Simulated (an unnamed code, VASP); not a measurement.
# Cross-check of CaSe between VASP and the unnamed code, part 2 of 2

One calculation is typed for both programs; each brings its own data sets and cutoff. How far apart do they land?

VASP 6.6.1 and the unnamed code.

So far: The starting structure; the unnamed code: relaxation of cell and atoms, PBEsol.

The database entry behind the starting cell differs from later determinations by our own check (0.1 to 0.3 % short, probably kX units), so it need not match the best structure at ambient conditions.

### 3. VASP: relaxation of cell and atoms, PBEsol

Level of this step: PBEsol; plane waves and PAW (Ca_sv, Se) (VASP).

The same cell, functional, mesh and smearing now go to VASP, with its own data sets and cutoff.

Lines of VASP's logs that name or quote its potential files are left out.

Input file INCAR:

```
SYSTEM = CaSe
PREC = Accurate
ENCUT = 400
EDIFF = 1E-07
NELM = 100
ISMEAR = 0
SIGMA = 0.05
LREAL = .FALSE.
ALGO = Normal
GGA = PS
NBANDS = 14
LORBIT = 11
LWAVE = .FALSE.
LCHARG = .FALSE.
KPAR = 16
IBRION = 2
NSW = 50
ISIF = 3
EDIFFG = -0.003
```

Input file POSCAR:

```
CaSe
1.0
    0.0000000000      2.9560000000      2.9560000000
    2.9560000000      0.0000000000      2.9560000000
    2.9560000000      2.9560000000      0.0000000000
Ca Se
1 1
Direct
    0.0000000000      0.0000000000      0.0000000000
    0.5000000000      0.5000000000      0.5000000000
```

Input file KPOINTS:

```
Automatic mesh
0
Gamma
10 10 10
0 0 0
```

Potentials, in the order of the species: Ca_sv and Se (PBE family, release 64).

On the command line:

```bash
mpirun -np 16 vasp_std
```

Numbers of over 12 decimals in the logs are rounded to 6 here.

The program printed:

```text
[banner, memory and clock lines left out]
running   16 mpi-ranks, on    1 nodes
 distrk:  each k-point on    1 cores,   16 groups
 distr:  one band on    1 cores,    1 groups

 POSCAR found type information on POSCAR CaSe
 POSCAR found :  2 types and       2 ions
|                                                                             |
|           W    W    AA    RRRRR   N    N  II  N    N   GGGG   !!!           |
|           W    W   A  A   R    R  NN   N  II  NN   N  G    G  !!!           |
|           W    W  A    A  R    R  N N  N  II  N N  N  G       !!!           |
|           W WW W  AAAAAA  RRRRR   N  N N  II  N  N N  G  GGG   !            |
|           WW  WW  A    A  R   R   N   NN  II  N   NN  G    G                |
|           W    W  A    A  R    R  N    N  II  N    N   GGGG   !!!           |
|                                                                             |
|     For optimal performance we recommend to set                             |
|       NCORE = 2 up to number-of-cores-per-socket                            |
|     NCORE specifies how many cores store one orbital (NPAR=cpu/NCORE).      |
|     This setting can greatly improve the performance of VASP for DFT.       |
|     The default, NCORE=1 might be grossly inefficient on modern             |
|     multi-core architectures or massively parallel machines. Do your        |
|     Unfortunately you need to use the default for GW and RPA                |
|     calculations (for HF NCORE is supported but not extensively tested      |
|     yet).                                                                   |
|                                                                             |

|                                                                             |
|               ----> ADVICE to this user running VASP <----                  |
|                                                                             |
|     You enforced a specific xc type in the INCAR file but a different       |
|     [... a line on the potential file left out ...]
|     I HOPE YOU KNOW WHAT YOU ARE DOING!                                     |
|                                                                             |

 LDA part: xc-table for (Slater+PW92), standard interpolation
 POSCAR, INCAR and KPOINTS ok, starting setup
 FFT: planning ... GRIDC
 FFT: planning ... GRID_SOFT
 FFT: planning ... GRID
 WAVECAR not read
 entering main loop
       N       E                     dE             d eps       ncg     rms          rms(c)
DAV:   1     0.927774402876E+02    0.92777E+02   -0.65743E+03  1316   0.866E+02
DAV:   2    -0.607989808973E+01   -0.98857E+02   -0.94349E+02  1664   0.231E+02
DAV:   3    -0.100332737488E+02   -0.39534E+01   -0.39218E+01  1826   0.445E+01
DAV:   4    -0.102197556931E+02   -0.18648E+00   -0.18635E+00  1838   0.807E+00
DAV:   5    -0.102209104788E+02   -0.11548E-02   -0.11547E-02  1732   0.737E-01    0.429E+00
DAV:   6    -0.100849254107E+02    0.13599E+00   -0.20372E-01  1562   0.242E+00    0.252E+00
DAV:   7    -0.100694865040E+02    0.15439E-01   -0.90857E-02  1762   0.194E+00    0.728E-01
DAV:   8    -0.100701255630E+02   -0.63906E-03   -0.96859E-03  1538   0.776E-01    0.803E-02
DAV:   9    -0.100702034083E+02   -0.77845E-04   -0.58498E-04  1678   0.222E-01    0.524E-02
DAV:  10    -0.100702508746E+02   -0.47466E-04   -0.93482E-05  1642   0.622E-02    0.133E-02
DAV:  11    -0.100702535790E+02   -0.27044E-05   -0.28920E-05  1550   0.529E-02    0.593E-03
DAV:  12    -0.100702531538E+02    0.42524E-06   -0.14088E-06  1566   0.908E-03    0.346E-03
DAV:  13    -0.100702527461E+02    0.40774E-06   -0.62227E-07  1598   0.577E-03    0.116E-03
DAV:  14    -0.100702527853E+02   -0.39246E-07   -0.10222E-08   724   0.808E-04
   1 F= -.10070253E+02 E0= -.10070253E+02  d E =-.100703E+02
 curvature:   0.00 expect dE= 0.000E+00 dE for cont linesearch  0.000E+00
 trial: gam= 0.00000 g(F)=  0.268E-60 g(S)=  0.656E-02 ort = 0.000E+00 (trialstep = 0.100E+01)
 search vector abs. value=  0.656E-02
 bond charge predicted
       N       E                     dE             d eps       ncg     rms          rms(c)
DAV:   1    -0.101144973470E+02   -0.44245E-01   -0.11145E+00  1646   0.990E+00    0.121E+00
DAV:   2    -0.100821756644E+02    0.32322E-01   -0.80014E-02  1610   0.258E+00    0.605E-01
DAV:   3    -0.100724156816E+02    0.97600E-02   -0.49896E-02  2342   0.174E+00    0.221E-01
DAV:   4    -0.100725616976E+02   -0.14602E-03   -0.10582E-03  1496   0.357E-01    0.120E-01
DAV:   5    -0.100729984072E+02   -0.43671E-03   -0.60351E-04  2212   0.158E-01    0.105E-02
DAV:   6    -0.100729895559E+02    0.88514E-05   -0.24695E-05  1592   0.547E-02    0.936E-03
DAV:   7    -0.100729898705E+02   -0.31460E-06   -0.13252E-06  2032   0.103E-02    0.173E-03
DAV:   8    -0.100729898552E+02    0.15217E-07   -0.32737E-07  2106   0.284E-03
   2 F= -.10072990E+02 E0= -.10072990E+02  d E =-.273707E-02
 trial-energy change:   -0.002737  1 .order   -0.002702   -0.006563    0.001159
 step:   0.8533(harm=  0.8500)  dis= 0.00000  next Energy=   -10.073075 (dE=-0.282E-02)
 bond charge predicted
       N       E                     dE             d eps       ncg     rms          rms(c)
DAV:   1    -0.100739616896E+02   -0.97182E-03   -0.24077E-02  1610   0.147E+00    0.174E-01
DAV:   2    -0.100732842219E+02    0.67747E-03   -0.17317E-03  1640   0.374E-01    0.896E-02
DAV:   3    -0.100730726941E+02    0.21153E-03   -0.11240E-03  2330   0.261E-01    0.336E-02
DAV:   4    -0.100730725245E+02    0.16956E-06   -0.25329E-05  1490   0.549E-02    0.180E-02
DAV:   5    -0.100730764604E+02   -0.39359E-05   -0.12015E-05  2266   0.248E-02    0.157E-03
DAV:   6    -0.100730767489E+02   -0.28848E-06   -0.53404E-07  1592   0.815E-03    0.121E-03
DAV:   7    -0.100730766083E+02    0.14059E-06   -0.15867E-08   802   0.132E-03    0.303E-04
DAV:   8    -0.100730765873E+02    0.20952E-07   -0.99518E-09   682   0.636E-04
   3 F= -.10073077E+02 E0= -.10073077E+02  d E =-.282380E-02
 curvature:  -0.42 expect dE=-0.161E-07 dE for cont linesearch -0.161E-07
 trial: gam= 0.00000 g(F)=  0.141E-61 g(S)=  0.378E-07 ort =-0.158E-04 (trialstep = 0.971E+00)
 search vector abs. value=  0.379E-07
 reached required accuracy - stopping structural energy minimisation
```

Parts of OUTCAR (step 3):

```text
ion  position               nearest neighbor table
   1  0.000  0.000  0.000-   2 2.96   2 2.96   2 2.96   2 2.96   2 2.96   2 2.96
   2  0.500  0.500  0.500-   1 2.96   1 2.96   1 2.96   1 2.96   1 2.96   1 2.96

  LATTYP: Found a face centered cubic cell.
 ALAT       =     5.9120000000

 Subroutine GETGRP returns: Found 48 space group operations
 (whereof 48 operations were pure point group operations)

The static configuration has the point symmetry O_h .

 Found     47 irreducible k-points:

   k-points           NKPTS =     47   k-points in BZ     NKDIM =     47   number of bands    NBANDS=     14

   dimension x,y,z NGX =    28 NGY =   28 NGZ =   28
   dimension x,y,z NGXF=    56 NGYF=   56 NGZF=   56

   ENCUT  =  400.0 eV  29.40 Ry    5.42 a.u.   6.82  6.82  6.82*2*pi/ulx,y,z

   NELECT =      16.0000    total number of electrons

 k-points in reciprocal lattice and weights: Automatic mesh
   0.00000000  0.00000000  0.00000000       0.001
   0.10000000  0.00000000  0.00000000       0.008
   0.20000000  0.00000000  0.00000000       0.008
   0.30000000  0.00000000  0.00000000       0.008
   0.40000000  0.00000000  0.00000000       0.008
   0.50000000  0.00000000  0.00000000       0.004
   0.10000000  0.10000000  0.00000000       0.006
   0.20000000  0.10000000  0.00000000       0.024
   0.30000000  0.10000000  0.00000000       0.024
[...]
-0.30000000  0.40000000  0.20000000       0.024
  -0.30000000  0.50000000  0.20000000       0.012

 average (electrostatic) potential at core
       1 -45.7870       2 -53.9802

 E-fermi :   2.7517

 k-point     1 :       0.0000    0.0000    0.0000
  band No.  band energies     occupation
    ...
      4     -18.0736      2.00000
      5      -9.4121      2.00000
      6       2.4849      2.00000
      7       2.4849      2.00000
      8       2.4849      2.00000
      9       5.7760      0.00000
     10       6.1231      0.00000
     11       6.1231      0.00000
     12       6.1231      0.00000
     13       6.7457      0.00000
    ...

 k-point     2 :       0.1000    0.0000    0.0000
  band No.  band energies     occupation
    ...
      4     -18.0745      2.00000
      5      -9.3476      2.00000
      6       1.9248      2.00000
      7       2.3135      2.00000
      8       2.3135      2.00000
      9       6.0144      0.00000
     10       6.2702      0.00000
     11       6.2702      0.00000
     12       6.5105      0.00000
     13       7.0224      0.00000
    ...

 k-point     3 :       0.2000    0.0000    0.0000
  band No.  band energies     occupation
    ...
      4     -18.0767      2.00000
      5      -9.1728      2.00000
      6       0.8955      2.00000
      7       1.9398      2.00000
      8       1.9398      2.00000
      9       6.0619      0.00000
     10       6.6388      0.00000
     11       6.6388      0.00000
     12       7.7018      0.00000
     13       7.7513      0.00000
    ...

  Total        0.0007231      0.0007231      0.0007231      0.0000000      0.0000000     -0.0000000
  in kB        0.0228494      0.0228494      0.0228494      0.0000000      0.0000000     -0.0000000
  external PRESSURE =       0.0228494 kB  Pullay stress =       0.0000000 kB

  energy-cutoff  :      400.00
  volume of cell :       50.70
      direct lattice vectors                 reciprocal lattice vectors
    -0.000000000  2.937675661  2.937675661    -0.170202588  0.170202588  0.170202588
     2.937675661  0.000000000  2.937675661     0.170202588 -0.170202588  0.170202588
     2.937675661  2.937675661 -0.000000000     0.170202588  0.170202588 -0.170202588

 POSITION                                       TOTAL-FORCE (eV/Angst)
 -----------------------------------------------------------------------------------
      0.00000      0.00000      0.00000         0.000000      0.000000      0.000000
      2.93768      2.93768      2.93768         0.000000     -0.000000     -0.000000
 -----------------------------------------------------------------------------------
    total drift:                                0.000000      0.000000      0.000000

  FREE ENERGIE OF THE ION-ELECTRON SYSTEM (eV)
  ---------------------------------------------------
  free  energy   TOTEN  =       -10.0730765873 eV

  energy  without entropy=      -10.0730765873  energy(sigma->0) =      -10.07307659

 reached required accuracy - stopping structural energy minimisation

 total charge
# of ion       s       p       d       tot
------------------------------------------
    1        2.034   5.852   0.250   8.136
    2        1.433   2.485   0.006   3.924
--------------------------------------------------
tot          3.467   8.337   0.256  12.060

[... 3 further parts left out ...]
```

CONTCAR:

```
CaSe
   1.00000000000000
    -0.0000000000000000    2.9376756606284222    2.9376756606284222
     2.9376756606284222    0.0000000000000000    2.9376756606284222
     2.9376756606284222    2.9376756606284222   -0.0000000000000000
  Ca              Se
     1     1
Direct
     0.0000000000000000    0.0000000000000000    0.0000000000000000
     0.5000000000000000    0.5000000000000000    0.5000000000000000
```

### 4. Differences

Known differences besides the PAW data sets themselves: both relaxations stop at a tolerance, which leaves soft axes loose, and VASP keeps its plane-wave basis; the data sets hold 26 valence electrons in the unnamed code (default PAW (the set named soft_2) files) and 16 in VASP; the cutoff is 420 eV in the unnamed code and 400 eV in VASP; the unnamed code makes its cores anew for this functional, VASP keeps those of its PBE data sets; VASP leaves aspherical gradient terms in its spheres out (LASPH is not set), the unnamed code keeps them; the unnamed code adds a Pulay correction to the stress that steers its cell, VASP none. Total energies have different zeros and are not compared.

Both answers:

```csv
quantity,unnamed code,VASP,difference
volume (Å³),50.54,50.70,-0.33 %
"edge a after relaxation, in the typed setting (Å)",4.150,4.154,-0.11 %
```

The walks stopped with -0.02 GPa left in the unnamed code and 0.00 GPa in VASP; each walk ends within a tolerance, so the volume difference is uncertain by about these residues over the bulk modulus, most in soft cells.

### 5. Results

* difference in volume (relaxation of cell and atoms, PBEsol): -0.33 %

**Reading.** The difference in volume is -0.33 % (relaxation of cell and atoms, PBEsol), within the 1.2 % picked in this series as the mark of a large difference, as far as the stopping tolerances let one tell. How closely two codes agree says nothing of how well the functional describes the real material.

[Lines on the potential files, build, host, timing and source positions are cut from VASP's logs without a mark.]

[Logs are printed without paths, hosts, clocks, repeated set-up lines and the standing remarks that a program may print on its own settings, such as how far it seeks lower states.]

[Hosts, paths, dates, database ids (printed as entryN), source tags and the programs' standing remarks are cut or masked in the printed files.]
